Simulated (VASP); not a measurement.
# Sr3CdO4 (Pm-3m) in VASP: notebook, part 2 of 2

VASP 6.6.1.

### Step 3. Single point, PBEsol+D3(BJ)

Input file INCAR:

```
SYSTEM = Sr3CdO4
PREC     = Accurate       ! precision mode
ENCUT    = 520            ! plane-wave cutoff, eV
EDIFF    = 1E-6           ! SCF threshold, eV
ISMEAR   = 0              ! smearing method
SIGMA    = 0.01           ! smearing width, eV
LREAL    = .False.        ! projectors in reciprocal space
LASPH    = .True.         ! aspherical terms in the spheres
NELM     = 80             ! most SCF steps
ALGO     = Normal         ! electronic algorithm
ISIF     = 2              ! what is computed and relaxed
LWAVE    = .False.        ! write WAVECAR
LCHARG   = .False.        ! write CHGCAR
GGA      = PS             ! functional
IVDW     = 12             ! dispersion correction
NBANDS   = 43             ! bands
```

Input file KPOINTS:

```
regular mesh
0
Gamma
  4 4 4
  0 0 0
```

Input file POSCAR:

```
Sr3CdO4
1.0
    5.0623790000      0.0000000000      0.0000000000
    0.0000000000      5.0623790000      0.0000000000
    0.0000000000      0.0000000000      5.0623790000
Sr Cd O
3 1 4
Direct
    0.5000000000      0.0000000000      0.5000000000
    0.5000000000      0.5000000000      0.0000000000
    0.0000000000      0.5000000000      0.5000000000
    0.0000000000      0.0000000000      0.0000000000
    0.5000000000      0.5000000000      0.5000000000
    0.5000000000      0.0000000000      0.0000000000
    0.0000000000      0.5000000000      0.0000000000
    0.0000000000      0.0000000000      0.5000000000
```

Potentials or basis: VASP PAW PBE potentials, release 64 (Sr_sv, Cd, O).

On the command line:

```
$ cat potpaw_PBE.64/Sr_sv/POTCAR potpaw_PBE.64/Cd/POTCAR potpaw_PBE.64/O/POTCAR > POTCAR
$ mpirun -np 1 vasp_std > vasp.out
```

OUTCAR:

```text
SYSTEM = Sr3CdO4
   PREC = Accurate
   ENCUT = 520
   EDIFF = 1E-6
   ISMEAR = 0
   LREAL = .False.
   LASPH = .True.
   NELM = 80
   ISIF = 2
   GGA = PS
   IVDW = 12
 IVDW          = 12

 ion  position               nearest neighbor table
   1  0.500  0.000  0.500-   5 2.53   6 2.53   8 2.53   6 2.53   5 2.53   8 2.53   2 3.58   4 3.58
                             2 3.58   2 3.58   3 3.58   3 3.58   2 3.58   3 3.58   4 3.58   4 3.58
   2  0.500  0.500  0.000-   5 2.53   6 2.53   7 2.53   5 2.53   6 2.53   7 2.53   1 3.58   3 3.58
                             1 3.58   1 3.58   4 3.58   3 3.58   1 3.58   3 3.58   4 3.58   4 3.58
   3  0.000  0.500  0.500-   5 2.53   7 2.53   8 2.53   7 2.53   8 2.53   5 2.53   2 3.58   4 3.58
                             1 3.58   1 3.58   4 3.58   2 3.58   4 3.58   1 3.58   2 3.58   4 3.58
   4  0.000  0.000  0.000-   6 2.53   7 2.53   8 2.53   8 2.53   7 2.53   6 2.53   1 3.58   3 3.58
                             1 3.58   2 3.58   3 3.58   2 3.58   3 3.58   1 3.58   2 3.58   3 3.58
   5  0.500  0.500  0.500-   1 2.53   2 2.53   3 2.53   2 2.53   1 2.53   3 2.53
   6  0.500  0.000  0.000-   1 2.53   2 2.53   4 2.53   1 2.53   2 2.53   4 2.53
   7  0.000  0.500  0.000-   2 2.53   3 2.53   4 2.53   3 2.53   4 2.53   2 2.53
   8  0.000  0.000  0.500-   1 2.53   3 2.53   4 2.53   4 2.53   3 2.53   1 2.53

  LATTYP: Found a simple cubic cell.
 ALAT       =     5.0623790000

  Lattice vectors:

 A1 = (   5.0623790000,   0.0000000000,   0.0000000000)
 A2 = (   0.0000000000,   5.0623790000,   0.0000000000)
 A3 = (   0.0000000000,   0.0000000000,   5.0623790000)

Analysis of symmetry for initial positions (statically):
=====================================================================
 Subroutine PRICEL returns:
 Original cell was already a primitive cell.

 Routine SETGRP: Setting up the symmetry group for a
 simple cubic supercell.

 Subroutine GETGRP returns: Found 48 space group operations
 (whereof 48 operations were pure point group operations)
 out of a pool of 48 trial point group operations.

The static configuration has the point symmetry O_h .

Analysis of symmetry for dynamics (positions and initial velocities):
=====================================================================
 Subroutine PRICEL returns:
 Original cell was already a primitive cell.

 Routine SETGRP: Setting up the symmetry group for a
 simple cubic supercell.

 Subroutine GETGRP returns: Found 48 space group operations
 (whereof 48 operations were pure point group operations)
 out of a pool of 48 trial point group operations.

The dynamic configuration has the point symmetry O_h .

 Subroutine INISYM returns: Found 48 space group operations
 (whereof 48 operations are pure point group operations),
 and found     1 'primitive' translations

----------------------------------------------------------------------------------------

                                     Primitive cell

  volume of cell :     129.7370

  direct lattice vectors                    reciprocal lattice vectors
     5.062379000  0.000000000  0.000000000     0.197535586  0.000000000  0.000000000
     0.000000000  5.062379000  0.000000000     0.000000000  0.197535586  0.000000000
     0.000000000  0.000000000  5.062379000     0.000000000  0.000000000  0.197535586

  length of vectors
     5.062379000  5.062379000  5.062379000     0.197535586  0.197535586  0.197535586

  position of ions in fractional coordinates (direct lattice)
     0.500000000  0.000000000  0.500000000
     0.500000000  0.500000000  0.000000000
     0.000000000  0.500000000  0.500000000
     0.000000000  0.000000000  0.000000000
[... 56 lines left out ...]
   total plane-waves  NPLWV =  64000
   dimension x,y,z NGX =    40 NGY =   40 NGZ =   40
   dimension x,y,z NGXF=    80 NGYF=   80 NGZF=   80
   ions per type =               3   1   4
   NGX,Y,Z   is equivalent  to a cutoff of  13.14, 13.14, 13.14 a.u.
   NGXF,Y,Z  is equivalent  to a cutoff of  26.27, 26.27, 26.27 a.u.
 SYSTEM =  Sr3CdO4
   PREC   = accura    normal or accurate (medium, high low for compatibility)
   ISTART =      0    job   : 0-new  1-cont  2-samecut
   ICHARG =      2    charge: 1-file 2-atom 10-const
   ISPIN  =      1    spin polarized calculation?
   LNONCOLLINEAR =      F non collinear calculations
   LSORBIT =      F    spin-orbit coupling
   LASPH  =      T    aspherical Exc in radial PAW
   ENCUT  =  520.0 eV  38.22 Ry    6.18 a.u.   9.41  9.41  9.41*2*pi/ulx,y,z
   NELM   =     80;   NELMIN=  2; NELMDL= -5     # of ELM steps
   EDIFF  = 0.1E-05   stopping-criterion for ELM
   LREAL  =      F    real-space projection
   EDIFFG = 0.1E-04   stopping-criterion for IOM
   NSW    =      0    number of steps for IOM
   IBRION =     -1    ionic relax: 0-MD 1-quasi-New 2-CG
   NFREE  =      0    steps in history (QN), initial steepest desc. (CG)
   ISIF   =      2    stress and relaxation
   ISYM   =      2    0-nonsym 1-usesym 2-fastsym
   POTIM  = 0.5000    time-step for ionic-motion
   TEBEG  =    0.0;   TEEND  =   0.0 temperature during run
   PSTRESS=    0.0 pullay stress
   NELECT =      66.0000    total number of electrons
   NUPDOWN=      -1.0000    fix difference up-down
   EMIN   =  10.00;   EMAX   =-10.00  energy-range for DOS
   EFERMI =   0.00;   METHOD = LEGACY
   ISMEAR =     0;   SIGMA  =   0.01  broadening in eV -4-tet -1-fermi 0-gaus
   EFERMI_NEDOS =   21; number of points for ismear=-14 and -15
   IALGO  =     38    algorithm
   IMIX   =      4    mixing-type and parameters
     AMIX     =   0.40;   BMIX     =  1.00
     AMIX_MAG =   1.60;   BMIX_MAG =  1.00
  volume/ion in A,a.u.               =      16.22       109.44
  Fermi-wavevector in a.u.,A,eV,Ry     =   1.306877  2.469640 23.237776  1.707928
  Thomas-Fermi vector in A             =   2.437650
   LORBIT       =      0    0 simple, 1 ext, 2 COOP (PROOUT), +10 PAW based schemes
   GGA     = PS    functional components
   LHFCALC =     F    Hartree Fock is set to
   AEXX    =    0.0000 exact exchange contribution
   IVDW    =    12    specifies the selected vdW correction
   LEPSILON=     F    determine dielectric tensor
   LRPA    =     F    only Hartree local field effects (RPA)
 non-spin polarized calculation
 Gauss-broadening in eV      SIGMA  =   0.01
  energy-cutoff  :      520.00
  volume of cell :      129.74
 maximum number of plane-waves:      3532
 NGX is ok and might be reduce to    40
   NGX = 19   NGY = 19   NGZ = 19

 number of electron      66.0000013 magnetization

 Free energy of the ion-electron system (eV)
  ---------------------------------------------------
  ext. energy  EPLUGINS =         0.00000000
  ---------------------------------------------------
  free energy    TOTEN  =       -46.21218307 eV

  energy without entropy =      -46.21218307  energy(sigma->0) =      -46.21218307

 E-fermi :   1.4531     XC(G=0): -10.5664

 val. band max:        1.3693436341   @ k =   0.0000   0.0000   0.0000
 cond. band min:       1.8959400423   @ k =   0.0000   0.0000   0.0000
 fundamental gap:      0.5265964082
 Fermi energy:         1.4530580266

 k-point     1 :       0.0000    0.0000    0.0000
  band No.  band energies     occupation
      1     -30.6200      2.00000
      2     -30.4512      2.00000
      3     -30.4512      2.00000
      4     -14.1261      2.00000
      5     -13.9650      2.00000
      6     -13.9650      2.00000
[... 449 lines left out ...]
     42      10.2362      0.00000
     43      10.5213      0.00000

------------------------ aborting loop because EDIFF is reached ----------------------------------------

 Edisp (eV)   -2.03684

 E8    (eV) :    -1.4284

  FORCE on cell =-STRESS in cart. coord.  units (eV):
  Direction    XX          YY          ZZ          XY          YZ          ZX
  --------------------------------------------------------------------------------------
  -------------------------------------------------------------------------------------
  Total      -3.46502    -3.46502    -3.46502    -0.00000    -0.00000    -0.00000
  in kB     -42.79095   -42.79095   -42.79095    -0.00000    -0.00000    -0.00000
  external pressure =      -42.79 kB  Pullay stress =        0.00 kB

 VOLUME and BASIS-vectors are now :
 -----------------------------------------------------------------------------
  energy-cutoff  :      520.00
  volume of cell :      129.74
      direct lattice vectors                 reciprocal lattice vectors
     5.062379000  0.000000000  0.000000000     0.197535586  0.000000000  0.000000000
     0.000000000  5.062379000  0.000000000     0.000000000  0.197535586  0.000000000
     0.000000000  0.000000000  5.062379000     0.000000000  0.000000000  0.197535586

 POSITION                                       TOTAL-FORCE (eV/Angst)
 -----------------------------------------------------------------------------------
      2.53119      0.00000      2.53119         0.000000      0.000000      0.000000
      2.53119      2.53119      0.00000         0.000000      0.000000      0.000000
      0.00000      2.53119      2.53119         0.000000      0.000000      0.000000
      0.00000      0.00000      0.00000         0.000000      0.000000      0.000000
      2.53119      2.53119      2.53119         0.000000      0.000000      0.000000
      2.53119      0.00000      0.00000         0.000000      0.000000      0.000000
      0.00000      2.53119      0.00000         0.000000      0.000000      0.000000
      0.00000      0.00000      2.53119         0.000000      0.000000      0.000000
 -----------------------------------------------------------------------------------
    total drift:                                0.000000      0.000000     -0.000000

  FREE ENERGIE OF THE ION-ELECTRON SYSTEM (eV)
  ---------------------------------------------------
  free  energy   TOTEN  =       -48.2490216133 eV

  energy  without entropy=      -48.2490216133  energy(sigma->0) =      -48.24902161
```

It took 45 s on 1 thread of AMD EPYC 7R13 (Zen 3), shared host; peak memory 0.23 GiB.

What came out:

```yaml
Free_energy: -48.2490 eV
Pressure: -4.3 GPa
Band_gap_on_the_k_mesh: 0.53 eV
Dispersion_energy_per_atom: -0.255 eV
```

Levels at points of the mesh, in eV from the valence-band top:
| k point | band 30 | band 31 | band 32 | band 33 | band 34 | band 35 | band 36 | band 37 |
| --- | --- | --- | --- | --- | --- | --- | --- | --- |
| (0.00, 0.00, 0.00) | -0.23 | 0.00 | 0.00 | 0.00 | 0.53 | 3.99 | 3.99 | 3.99 |
| (0.50, 0.00, 0.00) | -0.32 | -0.32 | -0.12 | -0.12 | 3.06 | 4.43 | 5.41 | 5.85 |
| (0.50, 0.50, 0.00) | -0.39 | -0.39 | -0.34 | 0.00 | 4.45 | 5.73 | 5.75 | 5.75 |
| (0.50, 0.50, 0.50) | -1.12 | -1.12 | -0.09 | -0.09 | 5.39 | 5.83 | 5.83 | 5.83 |

Caveat: the cell stands under tension; the PAW data sets were made with another functional, which shifts forces and pressure a little.
